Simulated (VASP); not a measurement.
# CdAu (P-6m2) in VASP: a series of runs

Runs on CdAu. Level: PBEsol. Tasks: single point.

All numbers are computed with VASP 6.6.1; they aren't measurements. Logs are shortened: lines on timing, memory, paths and dates and some standing lists are left out, and cuts for length are marked.

## 1. The cell of the first run

Symmetry: P-6m2, No. 187, hexagonal system. The conventional cell has a = 2.690 Å, b = 2.690 Å, c = 4.902 Å, α = 90.00°, β = 90.00°, γ = 120.00°. Cd (site symmetry -6m2) has 6 Cd at 2.69 Å and 6 Au at 2.90 Å within 3.5 Å. Within 3.5 Å of Au (site symmetry -6m2) lie 6 Au at 2.69 Å and 6 Cd at 2.90 Å.

## 2. Single point, PBEsol (15.35 Å³/atom)

Input file INCAR:

```
PREC = Accurate
ENCUT = 520
EDIFF = 1E-7
ISMEAR = 0
SIGMA = 0.15
LREAL = False
LASPH = True
NELM = 100
ALGO = Fast
ISIF = 2
LWAVE = False
LCHARG = False
GGA = PS
NBANDS = 18
```

Input file KPOINTS:

```
Automatic mesh
0
Gamma
  18 18 12
```

Input file POSCAR:

```
CdAu
1.0
    2.6895799242      0.0000000000      0.0000000000
   -1.3447899621      2.3292445399      0.0000000000
    0.0000000000      0.0000000000      4.9017594119
Cd Au
1 1
Direct
    0.0000000000      0.0000000000      0.0000000000
    0.3333333333      0.6666666667      0.5000000000
```

Potentials or basis: VASP PAW PBE potentials, release 64 (Cd, Au).

Started as:

```sh
cat potpaw_PBE.64/Cd/POTCAR potpaw_PBE.64/Au/POTCAR > POTCAR
mpirun -np 1 vasp_std > vasp.out
```

OUTCAR:

```text
PREC = Accurate
   ENCUT = 520
   EDIFF = 1E-7
   ISMEAR = 0
   LREAL = False
   LASPH = True
   NELM = 100
   ISIF = 2
   GGA = PS

 ion  position               nearest neighbor table
   1  0.000  0.000  0.000-   2 2.90   2 2.90   2 2.90   2 2.90   2 2.90   2 2.90
   2  0.333  0.667  0.500-   1 2.90   1 2.90   1 2.90   1 2.90   1 2.90   1 2.90

  LATTYP: Found a hexagonal cell.
 ALAT       =     2.6895799242
 C/A-ratio  =     1.8225000000

  Lattice vectors:

 A1 = (   2.6895799242,   0.0000000000,   0.0000000000)
 A2 = (  -1.3447899621,   2.3292445399,   0.0000000000)
 A3 = (   0.0000000000,   0.0000000000,   4.9017594119)

Analysis of symmetry for initial positions (statically):
=====================================================================
 Subroutine PRICEL returns:
 Original cell was already a primitive cell.

 Routine SETGRP: Setting up the symmetry group for a
 hexagonal supercell.

 Subroutine GETGRP returns: Found 12 space group operations
 (whereof 12 operations were pure point group operations)
 out of a pool of 24 trial point group operations.

The static configuration has the point symmetry D_3h.

Analysis of symmetry for dynamics (positions and initial velocities):
=====================================================================
 Subroutine PRICEL returns:
 Original cell was already a primitive cell.

 Routine SETGRP: Setting up the symmetry group for a
 hexagonal supercell.

 Subroutine GETGRP returns: Found 12 space group operations
 (whereof 12 operations were pure point group operations)
 out of a pool of 24 trial point group operations.

The dynamic configuration has the point symmetry D_3h.

 Subroutine INISYM returns: Found 12 space group operations
 (whereof 12 operations are pure point group operations),
 and found     1 'primitive' translations

----------------------------------------------------------------------------------------

                                     Primitive cell

  volume of cell :      30.7080

  direct lattice vectors                    reciprocal lattice vectors
     2.689579924  0.000000000  0.000000000     0.371805274  0.214661875  0.000000000
    -1.344789962  2.329244540  0.000000000     0.000000000  0.429323750  0.000000000
     0.000000000  0.000000000  4.901759412     0.000000000  0.000000000  0.204008381

  length of vectors
     2.689579924  2.689579924  4.901759412     0.429323750  0.429323750  0.204008381

  position of ions in fractional coordinates (direct lattice)
     0.000000000  0.000000000  0.000000000
     0.333333333  0.666666667  0.500000000

  ion indices of the primitive-cell ions
   primitive index   ion index
                 1           1
                 2           2

----------------------------------------------------------------------------------------

 KPOINTS: Automatic mesh

Automatic generation of k-mesh.
 Grid dimensions read from file:
 generate k-points for:   18   18   12

 Generating k-lattice:

  Cartesian coordinates                     Fractional coordinates (reciprocal lattice)
     0.020655849  0.011925660  0.000000000     0.055555556  0.000000000  0.000000000
     0.000000000  0.023851319  0.000000000     0.000000000  0.055555556  0.000000000
     0.000000000  0.000000000  0.017000698     0.000000000  0.000000000  0.083333333

  Length of vectors
     0.023851319  0.023851319  0.017000698

  Shift w.r.t. Gamma in fractional coordinates (k-lattice)
     0.000000000  0.000000000  0.000000000

 Subroutine IBZKPT returns following result:
 ===========================================

 Found    259 irreducible k-points:

 Following reciprocal coordinates:
            Coordinates               Weight
  0.000000  0.000000  0.000000      1.000000
  0.055556 -0.000000  0.000000      6.000000
  0.111111 -0.000000  0.000000      6.000000
  0.166667 -0.000000  0.000000      6.000000
  0.222222 -0.000000  0.000000      6.000000
  0.277778 -0.000000  0.000000      6.000000
[... 16 lines left out ...]
  0.333333  0.111111  0.000000     12.000000
  0.388889  0.111111  0.000000     12.000000
 [... further k-points ...]
   k-points           NKPTS =    259   k-points in BZ     NKDIM =    259   number of bands    NBANDS=     18
   number of dos      NEDOS =    301   number of ions     NIONS =      2
   total plane-waves  NPLWV =  14400
   dimension x,y,z NGX =    20 NGY =   20 NGZ =   36
   dimension x,y,z NGXF=    40 NGYF=   40 NGZF=   72
   ions per type =               1   1
   NGX,Y,Z   is equivalent  to a cutoff of  12.36, 12.36, 12.21 a.u.
   NGXF,Y,Z  is equivalent  to a cutoff of  24.72, 24.72, 24.42 a.u.
 SYSTEM =  unknown system
   PREC   = accura    normal or accurate (medium, high low for compatibility)
   ISTART =      0    job   : 0-new  1-cont  2-samecut
   ICHARG =      2    charge: 1-file 2-atom 10-const
   ISPIN  =      1    spin polarized calculation?
   LNONCOLLINEAR =      F non collinear calculations
   LSORBIT =      F    spin-orbit coupling
   LASPH  =      T    aspherical Exc in radial PAW
   ENCUT  =  520.0 eV  38.22 Ry    6.18 a.u.   5.00  5.00  9.11*2*pi/ulx,y,z
   NELM   =    100;   NELMIN=  2; NELMDL= -5     # of ELM steps
   EDIFF  = 0.1E-06   stopping-criterion for ELM
   LREAL  =      F    real-space projection
   EDIFFG = 0.1E-05   stopping-criterion for IOM
   NSW    =      0    number of steps for IOM
   IBRION =     -1    ionic relax: 0-MD 1-quasi-New 2-CG
   NFREE  =      0    steps in history (QN), initial steepest desc. (CG)
   ISIF   =      2    stress and relaxation
   ISYM   =      2    0-nonsym 1-usesym 2-fastsym
   POTIM  = 0.5000    time-step for ionic-motion
   TEBEG  =    0.0;   TEEND  =   0.0 temperature during run
   PSTRESS=    0.0 pullay stress
   NELECT =      23.0000    total number of electrons
   NUPDOWN=      -1.0000    fix difference up-down
   EMIN   =  10.00;   EMAX   =-10.00  energy-range for DOS
   EFERMI =   0.00;   METHOD = LEGACY
   ISMEAR =     0;   SIGMA  =   0.15  broadening in eV -4-tet -1-fermi 0-gaus
   EFERMI_NEDOS =   21; number of points for ismear=-14 and -15
   IALGO  =     68    algorithm
   IMIX   =      4    mixing-type and parameters
     AMIX     =   0.40;   BMIX     =  1.00
     AMIX_MAG =   1.60;   BMIX_MAG =  1.00
  volume/ion in A,a.u.               =      15.35       103.61
  Fermi-wavevector in a.u.,A,eV,Ry     =   1.486735  2.809522 30.074063  2.210381
  Thomas-Fermi vector in A             =   2.599984
   LORBIT       =      0    0 simple, 1 ext, 2 COOP (PROOUT), +10 PAW based schemes
   GGA     = PS    functional components
   LHFCALC =     F    Hartree Fock is set to
   AEXX    =    0.0000 exact exchange contribution
   IVDW    =     0    specifies the selected vdW correction
   LEPSILON=     F    determine dielectric tensor
   LRPA    =     F    only Hartree local field effects (RPA)
 non-spin polarized calculation
 RMM-DIIS sequential band-by-band and
 Gauss-broadening in eV      SIGMA  =   0.15
  energy-cutoff  :      520.00
  volume of cell :       30.71
 maximum number of plane-waves:       846
 NGX is ok and might be reduce to    20
   NGX =  9   NGY =  9   NGZ = 19

 number of electron      23.0000002 magnetization

 Free energy of the ion-electron system (eV)
  ---------------------------------------------------
  ext. energy  EPLUGINS =         0.00000000
  ---------------------------------------------------
  free energy    TOTEN  =        -4.62142046 eV

  energy without entropy =       -4.61567207  energy(sigma->0) =       -4.61854627

 E-fermi :   8.5931     XC(G=0): -13.3238

 val. band max:        8.5921951349   @ k =   0.3889   0.1111   0.4167
 cond. band min:       8.6028932819   @ k =   0.1111  -0.0000   0.0000
 fundamental gap:      0.0106981469
 Fermi energy:         8.5930518321

 k-point     1 :       0.0000    0.0000    0.0000
  band No.  band energies     occupation
      1      -3.1072      2.00000
      2      -2.5987      2.00000
      3      -1.5618      2.00000
      4      -1.5618      2.00000
      5      -0.3357      2.00000
      6      -0.3357      2.00000
[... 10 lines left out ...]
     17      27.8782      0.00000
     18      27.8782      0.00000

 k-point     2 :       0.0556   -0.0000    0.0000
  band No.  band energies     occupation
      1      -2.9990      2.00000
      2      -2.5401      2.00000
      3      -1.5900      2.00000
      4      -1.5112      2.00000
      5      -0.4072      2.00000
      6      -0.3477      2.00000
[... 10 lines left out ...]
     17      27.0533      0.00000
     18      27.2906      0.00000

 k-point     3 :       0.1111   -0.0000    0.0000
  band No.  band energies     occupation
      1      -2.6985      2.00000
      2      -2.3741      2.00000
      3      -1.6506      2.00000
      4      -1.3638      2.00000
      5      -0.6032      2.00000
      6      -0.3821      2.00000
[... 10 lines left out ...]
     17      25.6597      0.00000
     18      27.1840      0.00000

 k-point     4 :       0.1667   -0.0000    0.0000
  band No.  band energies     occupation
      1      -2.3873      2.00000
      2      -2.0824      2.00000
      3      -1.6117      2.00000
      4      -1.1320      2.00000
      5      -0.8796      2.00000
      6      -0.4345      2.00000
[... 375 lines left out ...]
      4      -0.7493      2.00000
      5      -0.6003      2.00000
      6       0.9210      2.00000
[... 10 lines left out ...]
     17      21.3433      0.00000
     18      23.7121      0.00000

 k-point    23 :       0.3333    0.1111    0.0000
  band No.  band energies     occupation
      1      -2.5988      2.00000
      2      -1.8913      2.00000
      3      -1.0886      2.00000
      4      -0.8170      2.00000
      5      -0.3149      2.00000
      6       0.9872      2.00000
[... 10 lines left out ...]
     17      19.5867      0.00000
     18      23.1541      0.00000

 k-point    24 :       0.3889    0.1111    0.0000
  band No.  band energies     occupation
      1      -2.6908      2.00000
      2      -1.9948      2.00000
      3      -0.9789      2.00000
      4      -0.8606      2.00000
      5      -0.1225      2.00000
      6       0.9273      2.00000
[... 10 lines left out ...]
     17      18.4699      0.00000
     18      22.8221      0.00000

 [... further k-points ...]

------------------------ aborting loop because EDIFF is reached ----------------------------------------

  FORCE on cell =-STRESS in cart. coord.  units (eV):
  Direction    XX          YY          ZZ          XY          YZ          ZX
  --------------------------------------------------------------------------------------
  -------------------------------------------------------------------------------------
  Total        8.7179349      8.7179349      3.5620733      0.0000000      0.0000000      0.0000000
  in kB      454.8546832    454.8546832    185.8497146      0.0000000      0.0000000      0.0000000
  external PRESSURE =     365.1863604 kB  Pullay stress =       0.0000000 kB

 VOLUME and BASIS-vectors are now :
 -----------------------------------------------------------------------------
  energy-cutoff  :      520.00
  volume of cell :       30.71
      direct lattice vectors                 reciprocal lattice vectors
     2.689579924  0.000000000  0.000000000     0.371805274  0.214661875  0.000000000
    -1.344789962  2.329244540  0.000000000     0.000000000  0.429323750  0.000000000
     0.000000000  0.000000000  4.901759412     0.000000000  0.000000000  0.204008381

 POSITION                                       TOTAL-FORCE (eV/Angst)
 -----------------------------------------------------------------------------------
      0.00000      0.00000      0.00000         0.000000      0.000000      0.000000
     -0.00000      1.55283      2.45088         0.000000      0.000000      0.000000
 -----------------------------------------------------------------------------------
    total drift:                                0.000000     -0.000000     -0.000000

  FREE ENERGIE OF THE ION-ELECTRON SYSTEM (eV)
  ---------------------------------------------------
  free  energy   TOTEN  =        -4.6214204636 eV

  energy  without entropy=       -4.6156720749  energy(sigma->0) =       -4.61854627
```

Wall time 61 s (1 thread of Intel Xeon 6975P-C (Granite Rapids), shared host); peak memory 0.26 GiB.

Results:

* Free energy: -4.6214 eV
* Pressure: 36.5 GPa
* Band gap on the k mesh: zero (an odd number of electrons rules out a gap without spin polarisation)

Levels at points of the mesh, in eV from the Fermi level:
| k point | band 8 | band 9 | band 10 | band 11 | band 12 | band 13 | band 14 | band 15 | band 16 | band 17 |
| --- | --- | --- | --- | --- | --- | --- | --- | --- | --- | --- |
| (0.00, 0.00, 0.00) | -5.58 | -5.58 | -3.68 | -3.42 | -3.42 | -0.05 | 13.75 | 14.74 | 17.16 | 19.29 |
| (0.50, 0.00, 0.00) | -5.56 | -3.95 | -1.97 | -1.95 | 0.40 | 4.38 | 4.93 | 6.77 | 9.22 | 10.43 |
| (0.00, 0.00, 0.50) | -6.64 | -5.53 | -5.53 | -3.44 | -3.44 | 6.76 | 8.01 | 14.76 | 16.03 | 19.02 |
| (0.50, 0.00, 0.50) | -4.25 | -4.18 | -2.09 | -1.95 | -0.86 | 2.50 | 3.63 | 10.85 | 11.52 | 13.02 |

Caveat: the stress differs along the axes, from 19 to 45 GPa; the PAW data sets were made with another functional, which shifts forces and pressure a little; spin-orbit coupling is left out, which moves the levels of the heavy elements.

## 3. Single point, PBEsol (15.35 Å³/atom)

Input file INCAR:

```
SYSTEM = CdAu
PREC = Accurate
ENCUT = 520
EDIFF = 1E-6
ISMEAR = 0
SIGMA = 0.15
LREAL = .False.
LASPH = .True.
NELM = 100
ALGO = Fast
ISIF = 2
LWAVE = .False.
LCHARG = .True.
GGA = PS
LELF = .True.
LVHAR = .True.
NBANDS = 18
```

Input file KPOINTS:

```
Automatic mesh
0
Gamma
  18 18 12
  0 0 0
```

Input file POSCAR:

```
CdAu
1.0
    2.8577888534      0.0000000000      0.0000000000
   -1.4288944267      2.4749177457      0.0000000000
    0.0000000000      0.0000000000      4.3417081251
Cd Au
1 1
Direct
    0.0000000000      0.0000000000      0.0000000000
    0.3333333333      0.6666666667      0.5000000000
```

Potentials or basis: VASP PAW PBE potentials, release 64 (Cd, Au).

Started as:

```sh
cat potpaw_PBE.64/Cd/POTCAR potpaw_PBE.64/Au/POTCAR > POTCAR
mpirun -np 1 vasp_std > vasp.out
```

OUTCAR:

```text
SYSTEM = CdAu
   PREC = Accurate
   ENCUT = 520
   EDIFF = 1E-6
   ISMEAR = 0
   LREAL = .False.
   LASPH = .True.
   NELM = 100
   ISIF = 2
   GGA = PS

 ion  position               nearest neighbor table
   1  0.000  0.000  0.000-   2 2.73   2 2.73   2 2.73   2 2.73   2 2.73   2 2.73
   2  0.333  0.667  0.500-   1 2.73   1 2.73   1 2.73   1 2.73   1 2.73   1 2.73

  LATTYP: Found a hexagonal cell.
 ALAT       =     2.8577888534
 C/A-ratio  =     1.5192543424

  Lattice vectors:

[... 694 lines left out ...]

  FORCE on cell =-STRESS in cart. coord.  units (eV):
  Direction    XX          YY          ZZ          XY          YZ          ZX
  --------------------------------------------------------------------------------------
  -------------------------------------------------------------------------------------
  Total        6.0591529      6.0591529      7.5588222      0.0000000      0.0000000     -0.0000000
  in kB      316.1338229    316.1338229    394.3784536      0.0000000      0.0000000     -0.0000000
  external PRESSURE =     342.2153665 kB  Pullay stress =       0.0000000 kB

 VOLUME and BASIS-vectors are now :
 -----------------------------------------------------------------------------
  energy-cutoff  :      520.00
  volume of cell :       30.71
      direct lattice vectors                 reciprocal lattice vectors
     2.857788853  0.000000000  0.000000000     0.349920883  0.202026916  0.000000000
    -1.428894427  2.474917746  0.000000000     0.000000000  0.404053832  0.000000000
     0.000000000  0.000000000  4.341708125     0.000000000  0.000000000  0.230324096

 POSITION                                       TOTAL-FORCE (eV/Angst)
 -----------------------------------------------------------------------------------
      0.00000      0.00000      0.00000         0.000000      0.000000      0.000000
     -0.00000      1.64995      2.17085         0.000000      0.000000      0.000000
 -----------------------------------------------------------------------------------
    total drift:                                0.000000     -0.000000     -0.000000

  FREE ENERGIE OF THE ION-ELECTRON SYSTEM (eV)
  ---------------------------------------------------
  free  energy   TOTEN  =        -4.8292090007 eV

  energy  without entropy=       -4.8228942770  energy(sigma->0) =       -4.82605164
```

Run time: 53 s. Hardware: 1 thread of Intel Xeon 6975P-C (Granite Rapids), shared host; peak memory 0.26 GiB.

What came out:

```
Free energy            : -4.8292 eV
Pressure               : 34.2 GPa
Band gap on the k mesh : zero (an odd number of electrons rules out a gap without spin polarisation)
```

Stress tensor (GPa, compression positive):
```
31.61  0.00  0.00
 0.00 31.61  0.00
 0.00  0.00 39.44
```

Caveat: the stress differs along the axes, from 32 to 39 GPa; the PAW data sets were made with another functional, which shifts forces and pressure a little; spin-orbit coupling is left out, which moves the levels of the heavy elements.

## 4. Single point, PBEsol (15.35 Å³/atom)

Input file INCAR:

```
SYSTEM = CdAu
  PREC = Accurate
  ENCUT = 520
  EDIFF = 1E-6
  ISMEAR = 0
  SIGMA = 0.15
  LREAL = .False.
  LASPH = .True.
  NELM = 80
  ALGO = Fast
  ISIF = 2
  LWAVE = .False.
  LCHARG = .False.
  GGA = PS
  NBANDS = 18
```

Input file KPOINTS:

```
regular mesh
0
Gamma
  18 18 12
  0 0 0
```

Input file POSCAR:

```
CdAu
1.0
    2.9757119059      0.0000000000      0.0000000000
   -1.4878559530      2.5770421049      0.0000000000
    0.0000000000      0.0000000000      4.0044155118
Cd Au
1 1
Direct
    0.0000000000      0.0000000000      0.0000000000
    0.3333333333      0.6666666667      0.5000000000
```

Started as:

```sh
cat potpaw_PBE.64/Cd/POTCAR potpaw_PBE.64/Au/POTCAR > POTCAR
mpirun -np 1 vasp_std > vasp.out
```

Wall time 50 s (1 thread of Intel Xeon 6975P-C (Granite Rapids), shared host); peak memory 0.26 GiB.

The run converged. Its results:

* Free energy: -4.5938 eV
* Pressure: 40.7 GPa
* Band gap on the k mesh: zero (an odd number of electrons rules out a gap without spin polarisation)

Stress tensor (GPa, compression positive):
```
33.47  0.00  0.00
 0.00 33.47  0.00
 0.00  0.00 55.18
```

Levels at points of the mesh, in eV from the Fermi level:
```tsv
k point	band 10	band 11	band 12	band 13	band 14	band 15
(0.00, 0.00, 0.00)	-4.02	-4.02	-0.77	4.84	12.83	14.42
(0.50, 0.00, 0.00)	-3.09	-3.07	-0.62	6.73	6.81	6.98
(0.00, 0.00, 0.50)	-4.90	-4.08	-4.08	12.68	12.80	14.85
(0.50, 0.00, 0.50)	-3.04	-2.07	-1.14	2.01	3.32	11.49
```

Caveat: the stress differs along the axes, from 33 to 55 GPa; the PAW data sets were made with another functional, which shifts forces and pressure a little; spin-orbit coupling is left out, which moves the levels of the heavy elements.

## 5. Summary

```csv
cell,further INCAR settings,gap on the mesh (eV),pressure (GPa)
"a = 2.690, b = 2.690, c = 4.902 Å, angles 90.0, 90.0, 120.0°, 2 atoms",ALGO = Fast; EDIFF = 1e-07; NBANDS = 18,none,36.5
"a = 2.858, b = 2.858, c = 4.342 Å, angles 90.0, 90.0, 120.0°, 2 atoms",ALGO = Fast; EDIFF = 1e-06; NBANDS = 18,none,34.2
"a = 2.976, b = 2.976, c = 4.004 Å, angles 90.0, 90.0, 120.0°, 2 atoms",ALGO = Fast; EDIFF = 1e-06; NBANDS = 18,none,40.7
```

Alike in all rows: task single point; level PBEsol; potentials or basis VASP PAW PBE potentials, release 64 (Cd, Au); no spin polarisation; k mesh 18 × 18 × 12; cutoff (eV) 520; smearing gaussian 0.15 eV.

Caveats: the PAW data sets were made with another functional, which shifts forces and pressure a little; spin-orbit coupling is left out, which moves the levels of the heavy elements; the stress differs along the axes, from 19 to 45 GPa (at least some runs); the stress differs along the axes, from 32 to 39 GPa (at least some runs); the stress differs along the axes, from 33 to 55 GPa (at least some runs).

Absolute energies hang on the potentials; compare differences alone.

The gap in the log of VASP goes by the Fermi energy; the results here count the filled bands.